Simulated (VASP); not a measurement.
# K2NaCrF6 (Fm-3m) in VASP: single point with PBEsol

Aim: the single point of K2NaCrF6 with PBEsol.

Program: VASP 6.6.1. These are calculated values, not measurements. Logs are shortened: lines on timing, memory, paths and dates and some standing lists are left out, and cuts for length are marked.

## 1. The cell of the first run

The structure is cubic, space group Fm-3m (No. 225). Conventional cell: a = 8.340 Å, b = 8.340 Å, c = 8.340 Å, α = 90.00°, β = 90.00°, γ = 90.00°. Cr (site symmetry m-3m) has 6 F at 1.91 Å within 2.5 Å. Within 2.5 Å of F (site symmetry 4mm) lie 1 Cr at 1.91 Å and 1 Na at 2.26 Å. Within 3.9 Å of K (site symmetry -43m) lie 12 F at 2.95 Å and 4 Cr at 3.61 Å and 4 Na at 3.61 Å. Within 3.0 Å of Na (site symmetry m-3m) lie 6 F at 2.26 Å.

## 2. Single point, PBEsol

POSCAR

```
K2NaCrF6
1.0
    0.0000000000      4.1701430000      4.1701430000
    4.1701430000      0.0000000000      4.1701430000
    4.1701430000      4.1701430000      0.0000000000
Cr F K Na
1 6 2 1
Direct
    0.0000000000      0.0000000000      0.0000000000
    0.7707000000      0.2293000000      0.2293000000
    0.2293000000      0.7707000000      0.2293000000
    0.2293000000      0.7707000000      0.7707000000
    0.7707000000      0.2293000000      0.7707000000
    0.2293000000      0.2293000000      0.7707000000
    0.7707000000      0.7707000000      0.2293000000
    0.2500000000      0.2500000000      0.2500000000
    0.7500000000      0.7500000000      0.7500000000
    0.5000000000      0.5000000000      0.5000000000
```

INCAR.step1

```
SYSTEM = K2NaCrF6
  ALGO = Normal
  EDIFF = 1E-6
  ENCUT = 520
  GGA = PS
  ISIF = 2
  ISMEAR = -1
  LASPH = .TRUE.
  LCHARG = .TRUE.
  LMAXMIX = 4
  LREAL = .FALSE.
  LWAVE = .FALSE.
  NBANDS = 50
  NELM = 60
  PREC = Accurate
  SIGMA = 0.1
```

KPOINTS.step1

```
k-points
0
G
  7 7 7
  0 0 0
```

INCAR.step2

```
SYSTEM = K2NaCrF6
  ALGO = Normal
  EDIFF = 1E-6
  ENCUT = 520
  GGA = PS
  ICHARG = 11
  ISIF = 2
  ISMEAR = -5
  LASPH = .TRUE.
  LCHARG = .FALSE.
  LMAXMIX = 4
  LORBIT = 10
  LREAL = .FALSE.
  LWAVE = .FALSE.
  NBANDS = 50
  NEDOS = 2001
  NELM = 60
  PREC = Accurate
  SIGMA = 0.1
```

KPOINTS.step2

```
k-points
0
G
  11 11 11
  0 0 0
```

Potentials or basis: VASP PAW PBE potentials, release 64 (Cr_pv, F, K_sv, Na_pv).

Started as:

```bash
$ cat potpaw_PBE.64/Cr_pv/POTCAR potpaw_PBE.64/F/POTCAR potpaw_PBE.64/K_sv/POTCAR potpaw_PBE.64/Na_pv/POTCAR > POTCAR
$ cp INCAR.step1 INCAR
$ cp KPOINTS.step1 KPOINTS
$ mpirun -np 1 vasp_std > vasp.out
$ cp INCAR.step2 INCAR
$ cp KPOINTS.step2 KPOINTS
$ mpirun -np 1 vasp_std > vasp.out
```

OUTCAR:

```text
SYSTEM = K2NaCrF6
   EDIFF = 1E-6
   ENCUT = 520
   GGA = PS
   ICHARG = 11
   ISIF = 2
   ISMEAR = -5
   LASPH = .TRUE.
   LORBIT = 10
   LREAL = .FALSE.
   NELM = 60
   PREC = Accurate

 ion  position               nearest neighbor table
   1  0.000  0.000  0.000-   2 1.91   3 1.91   4 1.91   5 1.91   6 1.91   7 1.91
   2  0.771  0.229  0.229-   1 1.91  10 2.26
   3  0.229  0.771  0.229-   1 1.91  10 2.26
   4  0.229  0.771  0.771-   1 1.91  10 2.26
   5  0.771  0.229  0.771-   1 1.91  10 2.26
   6  0.229  0.229  0.771-   1 1.91  10 2.26
   7  0.771  0.771  0.229-   1 1.91  10 2.26
   8  0.250  0.250  0.250-
   9  0.750  0.750  0.750-
  10  0.500  0.500  0.500-   2 2.26   3 2.26   4 2.26   5 2.26   6 2.26   7 2.26

  LATTYP: Found a face centered cubic cell.
 ALAT       =     8.3402860000

  Lattice vectors:

 A1 = (   0.0000000000,   4.1701430000,   4.1701430000)
 A2 = (   4.1701430000,   0.0000000000,   4.1701430000)
 A3 = (   4.1701430000,   4.1701430000,   0.0000000000)

Analysis of symmetry for initial positions (statically):
=====================================================================
 Subroutine PRICEL returns:
 Original cell was already a primitive cell.

 Routine SETGRP: Setting up the symmetry group for a
 face centered cubic supercell.

 Subroutine GETGRP returns: Found 48 space group operations
 (whereof 48 operations were pure point group operations)
 out of a pool of 48 trial point group operations.

The static configuration has the point symmetry O_h .

Analysis of symmetry for dynamics (positions and initial velocities):
=====================================================================
 Subroutine PRICEL returns:
 Original cell was already a primitive cell.

 Routine SETGRP: Setting up the symmetry group for a
 face centered cubic supercell.

 Subroutine GETGRP returns: Found 48 space group operations
 (whereof 48 operations were pure point group operations)
 out of a pool of 48 trial point group operations.

The dynamic configuration has the point symmetry O_h .

 Subroutine INISYM returns: Found 48 space group operations
 (whereof 48 operations are pure point group operations),
 and found     1 'primitive' translations

----------------------------------------------------------------------------------------

                                     Primitive cell

  volume of cell :     145.0383

  direct lattice vectors                    reciprocal lattice vectors
     0.000000000  4.170143000  4.170143000    -0.119899965  0.119899965  0.119899965
     4.170143000  0.000000000  4.170143000     0.119899965 -0.119899965  0.119899965
     4.170143000  4.170143000  0.000000000     0.119899965  0.119899965 -0.119899965

  length of vectors
     5.897472788  5.897472788  5.897472788     0.207672831  0.207672831  0.207672831

  position of ions in fractional coordinates (direct lattice)
     0.000000000  0.000000000  0.000000000
     0.770700000  0.229300000  0.229300000
     0.229300000  0.770700000  0.229300000
     0.229300000  0.770700000  0.770700000
     0.770700000  0.229300000  0.770700000
     0.229300000  0.229300000  0.770700000
     0.770700000  0.770700000  0.229300000
     0.250000000  0.250000000  0.250000000
     0.750000000  0.750000000  0.750000000
     0.500000000  0.500000000  0.500000000

  ion indices of the primitive-cell ions
   primitive index   ion index
                 1           1
                 2           2
                 3           3
                 4           4
                 5           5
                 6           6
                 7           7
                 8           8
                 9           9
                10          10

----------------------------------------------------------------------------------------

 KPOINTS: k-points

Automatic generation of k-mesh.
 Grid dimensions read from file:
 generate k-points for:   11   11   11

 Generating k-lattice:

  Cartesian coordinates                     Fractional coordinates (reciprocal lattice)
    -0.010899997  0.010899997  0.010899997     0.090909091  0.000000000  0.000000000
     0.010899997 -0.010899997  0.010899997     0.000000000  0.090909091  0.000000000
     0.010899997  0.010899997 -0.010899997     0.000000000  0.000000000  0.090909091

  Length of vectors
     0.018879348  0.018879348  0.018879348

  Shift w.r.t. Gamma in fractional coordinates (k-lattice)
     0.000000000  0.000000000  0.000000000

 TETIRR: Found    201 inequivalent tetrahedra from     7986

 Subroutine IBZKPT returns following result:
 ===========================================

 Found     56 irreducible k-points:

 Following reciprocal coordinates:
            Coordinates               Weight
  0.000000  0.000000  0.000000      1.000000
  0.090909  0.000000  0.000000      8.000000
  0.181818  0.000000  0.000000      8.000000
  0.272727  0.000000  0.000000      8.000000
  0.363636  0.000000  0.000000      8.000000
  0.454545  0.000000  0.000000      8.000000
[... 16 lines left out ...]
 -0.272727  0.181818  0.000000     24.000000
 -0.181818  0.181818  0.000000     12.000000
 [... further k-points ...]
   k-points           NKPTS =     56   k-points in BZ     NKDIM =     56   number of bands    NBANDS=     50
   number of dos      NEDOS =   2001   number of ions     NIONS =     10
   total plane-waves  NPLWV = 110592
   dimension x,y,z NGX =    48 NGY =   48 NGZ =   48
   dimension x,y,z NGXF=    96 NGYF=   96 NGZF=   96
   ions per type =               1   6   2   1
   NGX,Y,Z   is equivalent  to a cutoff of  13.53, 13.53, 13.53 a.u.
   NGXF,Y,Z  is equivalent  to a cutoff of  27.06, 27.06, 27.06 a.u.
 SYSTEM =  K2NaCrF6
   PREC   = accura    normal or accurate (medium, high low for compatibility)
   ISTART =      0    job   : 0-new  1-cont  2-samecut
   ICHARG =     11    charge: 1-file 2-atom 10-const
   ISPIN  =      1    spin polarized calculation?
   LNONCOLLINEAR =      F non collinear calculations
   LSORBIT =      F    spin-orbit coupling
   LASPH  =      T    aspherical Exc in radial PAW
   ENCUT  =  520.0 eV  38.22 Ry    6.18 a.u.  10.97 10.97 10.97*2*pi/ulx,y,z
   NELM   =     60;   NELMIN=  2; NELMDL=  0     # of ELM steps
   EDIFF  = 0.1E-05   stopping-criterion for ELM
   LREAL  =      F    real-space projection
   EDIFFG = 0.1E-04   stopping-criterion for IOM
   NSW    =      0    number of steps for IOM
   IBRION =     -1    ionic relax: 0-MD 1-quasi-New 2-CG
   NFREE  =      0    steps in history (QN), initial steepest desc. (CG)
   ISIF   =      2    stress and relaxation
   ISYM   =      2    0-nonsym 1-usesym 2-fastsym
   POTIM  = 0.5000    time-step for ionic-motion
   TEBEG  =    0.0;   TEEND  =   0.0 temperature during run
   PSTRESS=    0.0 pullay stress
   NELECT =      79.0000    total number of electrons
   NUPDOWN=      -1.0000    fix difference up-down
   EMIN   =  10.00;   EMAX   =-10.00  energy-range for DOS
   EFERMI =   0.00;   METHOD = LEGACY
   ISMEAR =    -5;   SIGMA  =   0.10  broadening in eV -4-tet -1-fermi 0-gaus
   EFERMI_NEDOS =   21; number of points for ismear=-14 and -15
   IALGO  =     38    algorithm
   IMIX   =      4    mixing-type and parameters
     AMIX     =   0.40;   BMIX     =  1.00
     AMIX_MAG =   1.60;   BMIX_MAG =  1.00
  volume/ion in A,a.u.               =      14.50        97.88
  Fermi-wavevector in a.u.,A,eV,Ry     =   1.336974  2.526514 24.320402  1.787499
  Thomas-Fermi vector in A             =   2.465559
   LORBIT       =     10    0 simple, 1 ext, 2 COOP (PROOUT), +10 PAW based schemes
   GGA     = PS    functional components
   LHFCALC =     F    Hartree Fock is set to
   AEXX    =    0.0000 exact exchange contribution
   IVDW    =     0    specifies the selected vdW correction
   LEPSILON=     F    determine dielectric tensor
   LRPA    =     F    only Hartree local field effects (RPA)
 non-spin polarized calculation
 Fermi weights with tetrahedron method with Bloechl corrections
  energy-cutoff  :      520.00
  volume of cell :      145.04
 maximum number of plane-waves:      3928
 NGX is ok and might be reduce to    48

 number of electron      79.0000054 magnetization

 Free energy of the ion-electron system (eV)
  ---------------------------------------------------
  ext. energy  EPLUGINS =         0.00000000
  ---------------------------------------------------
  free energy    TOTEN  =       -51.70475245 eV

  energy without entropy =      -51.70475245  energy(sigma->0) =      -51.70475245

 E-fermi :   2.3493     XC(G=0):  -9.4054

 val. band max:        2.3489265616   @ k =  -0.1818   0.2727   0.0909
 cond. band min:       2.3480594776   @ k =  -0.2727   0.2727   0.0909
 fundamental gap:     -0.0008670840
 Fermi energy:         2.3492925756

 k-point     1 :       0.0000    0.0000    0.0000
  band No.  band energies     occupation
      1     -41.6167      2.00000
      2     -41.6167      2.00000
      3     -41.6167      2.00000
      4     -27.9510      2.00000
      5     -27.9204      2.00000
      6     -22.0759      2.00000
[... 42 lines left out ...]
     49       8.1919      0.00000
     50       8.5429      0.00000

 k-point     2 :       0.0909    0.0000    0.0000
  band No.  band energies     occupation
      1     -41.6168      2.00000
      2     -41.6168      2.00000
      3     -41.6167      2.00000
      4     -27.9502      2.00000
      5     -27.9209      2.00000
      6     -22.0809      2.00000
[... 1158 lines left out ...]
 k-point    24 :      -0.1818    0.1818    0.0000
  band No.  band energies     occupation
      1     -41.6168      2.00000
      2     -41.6168      2.00000
      3     -41.6167      2.00000
      4     -27.9436      2.00000
      5     -27.9250      2.00000
      6     -22.1034      2.00000
[... 42 lines left out ...]
     49       8.6221      0.00000
     50       8.8311      0.00000

 [... further k-points ...]
[... 5 lines left out ...]
  --------------------------------------------------------------------------------------
  -------------------------------------------------------------------------------------
  Total       -2.4339600     -2.4339600     -2.4339600     -0.0000000     -0.0000000      0.0000000
  in kB      -26.8869277    -26.8869277    -26.8869277     -0.0000000     -0.0000000      0.0000000
  external PRESSURE =     -26.8869277 kB  Pullay stress =       0.0000000 kB

 VOLUME and BASIS-vectors are now :
 -----------------------------------------------------------------------------
  energy-cutoff  :      520.00
  volume of cell :      145.04
      direct lattice vectors                 reciprocal lattice vectors
     0.000000000  4.170143000  4.170143000    -0.119899965  0.119899965  0.119899965
     4.170143000  0.000000000  4.170143000     0.119899965 -0.119899965  0.119899965
     4.170143000  4.170143000  0.000000000     0.119899965  0.119899965 -0.119899965

 POSITION                                       TOTAL-FORCE (eV/Angst)
 -----------------------------------------------------------------------------------
      0.00000      0.00000      0.00000        -0.000000      0.000000     -0.000000
      1.91243      4.17014      4.17014        -0.091175      0.000000     -0.000000
      4.17014      1.91243      4.17014        -0.000000     -0.091175     -0.000000
      6.42786      4.17014      4.17014         0.091175      0.000000     -0.000000
      4.17014      6.42786      4.17014        -0.000000      0.091175     -0.000000
      4.17014      4.17014      1.91243        -0.000000      0.000000     -0.091175
      4.17014      4.17014      6.42786        -0.000000      0.000000      0.091175
      2.08507      2.08507      2.08507        -0.000000      0.000000     -0.000000
      6.25521      6.25521      6.25521        -0.000000      0.000000     -0.000000
      4.17014      4.17014      4.17014        -0.000000      0.000000     -0.000000
 -----------------------------------------------------------------------------------
    total drift:                                0.000000      0.000000     -0.000000

  FREE ENERGIE OF THE ION-ELECTRON SYSTEM (eV)
  ---------------------------------------------------
  free  energy   TOTEN  =       -51.7047524450 eV

  energy  without entropy=      -51.7047524450  energy(sigma->0) =      -51.70475245

 total charge

# of ion       s       p       d       tot
------------------------------------------
    1        0.279   6.348   4.092  10.719
    2        1.732   4.348   0.000   6.079
    3        1.732   4.348   0.000   6.079
    4        1.732   4.348   0.000   6.079
    5        1.732   4.348   0.000   6.079
    6        1.732   4.348   0.000   6.079
    7        1.732   4.348   0.000   6.079
    8        1.951   5.569   0.018   7.538
    9        1.951   5.569   0.018   7.538
   10        0.045   5.996   0.000   6.042
--------------------------------------------------
tot         14.615  49.568   4.128  68.311
```

It took 8.2 min on 1 thread of AMD EPYC 7R43 (Zen 3), shared host; peak memory 0.5 GiB.

Results:

| Quantity | Value |
| --- | --- |
| Valence electrons inside the program's atomic spheres | Cr 10.72; F 6.08; K 7.54; Na 6.04 |

Caveat: the PAW data sets were made with another functional, which shifts forces and pressure a little; an odd number of electrons without spin polarisation forces a metal; a magnetic or distorted state may lie lower; the run has no spin polarisation; semilocal functionals often make such compounds metallic where correlation or magnetic order opens a gap, which also shifts bond lengths; tetrahedron occupations give inexact forces and stress in metals. Spin polarisation is off, so any magnetic state and its effect on volume and gap are missing.
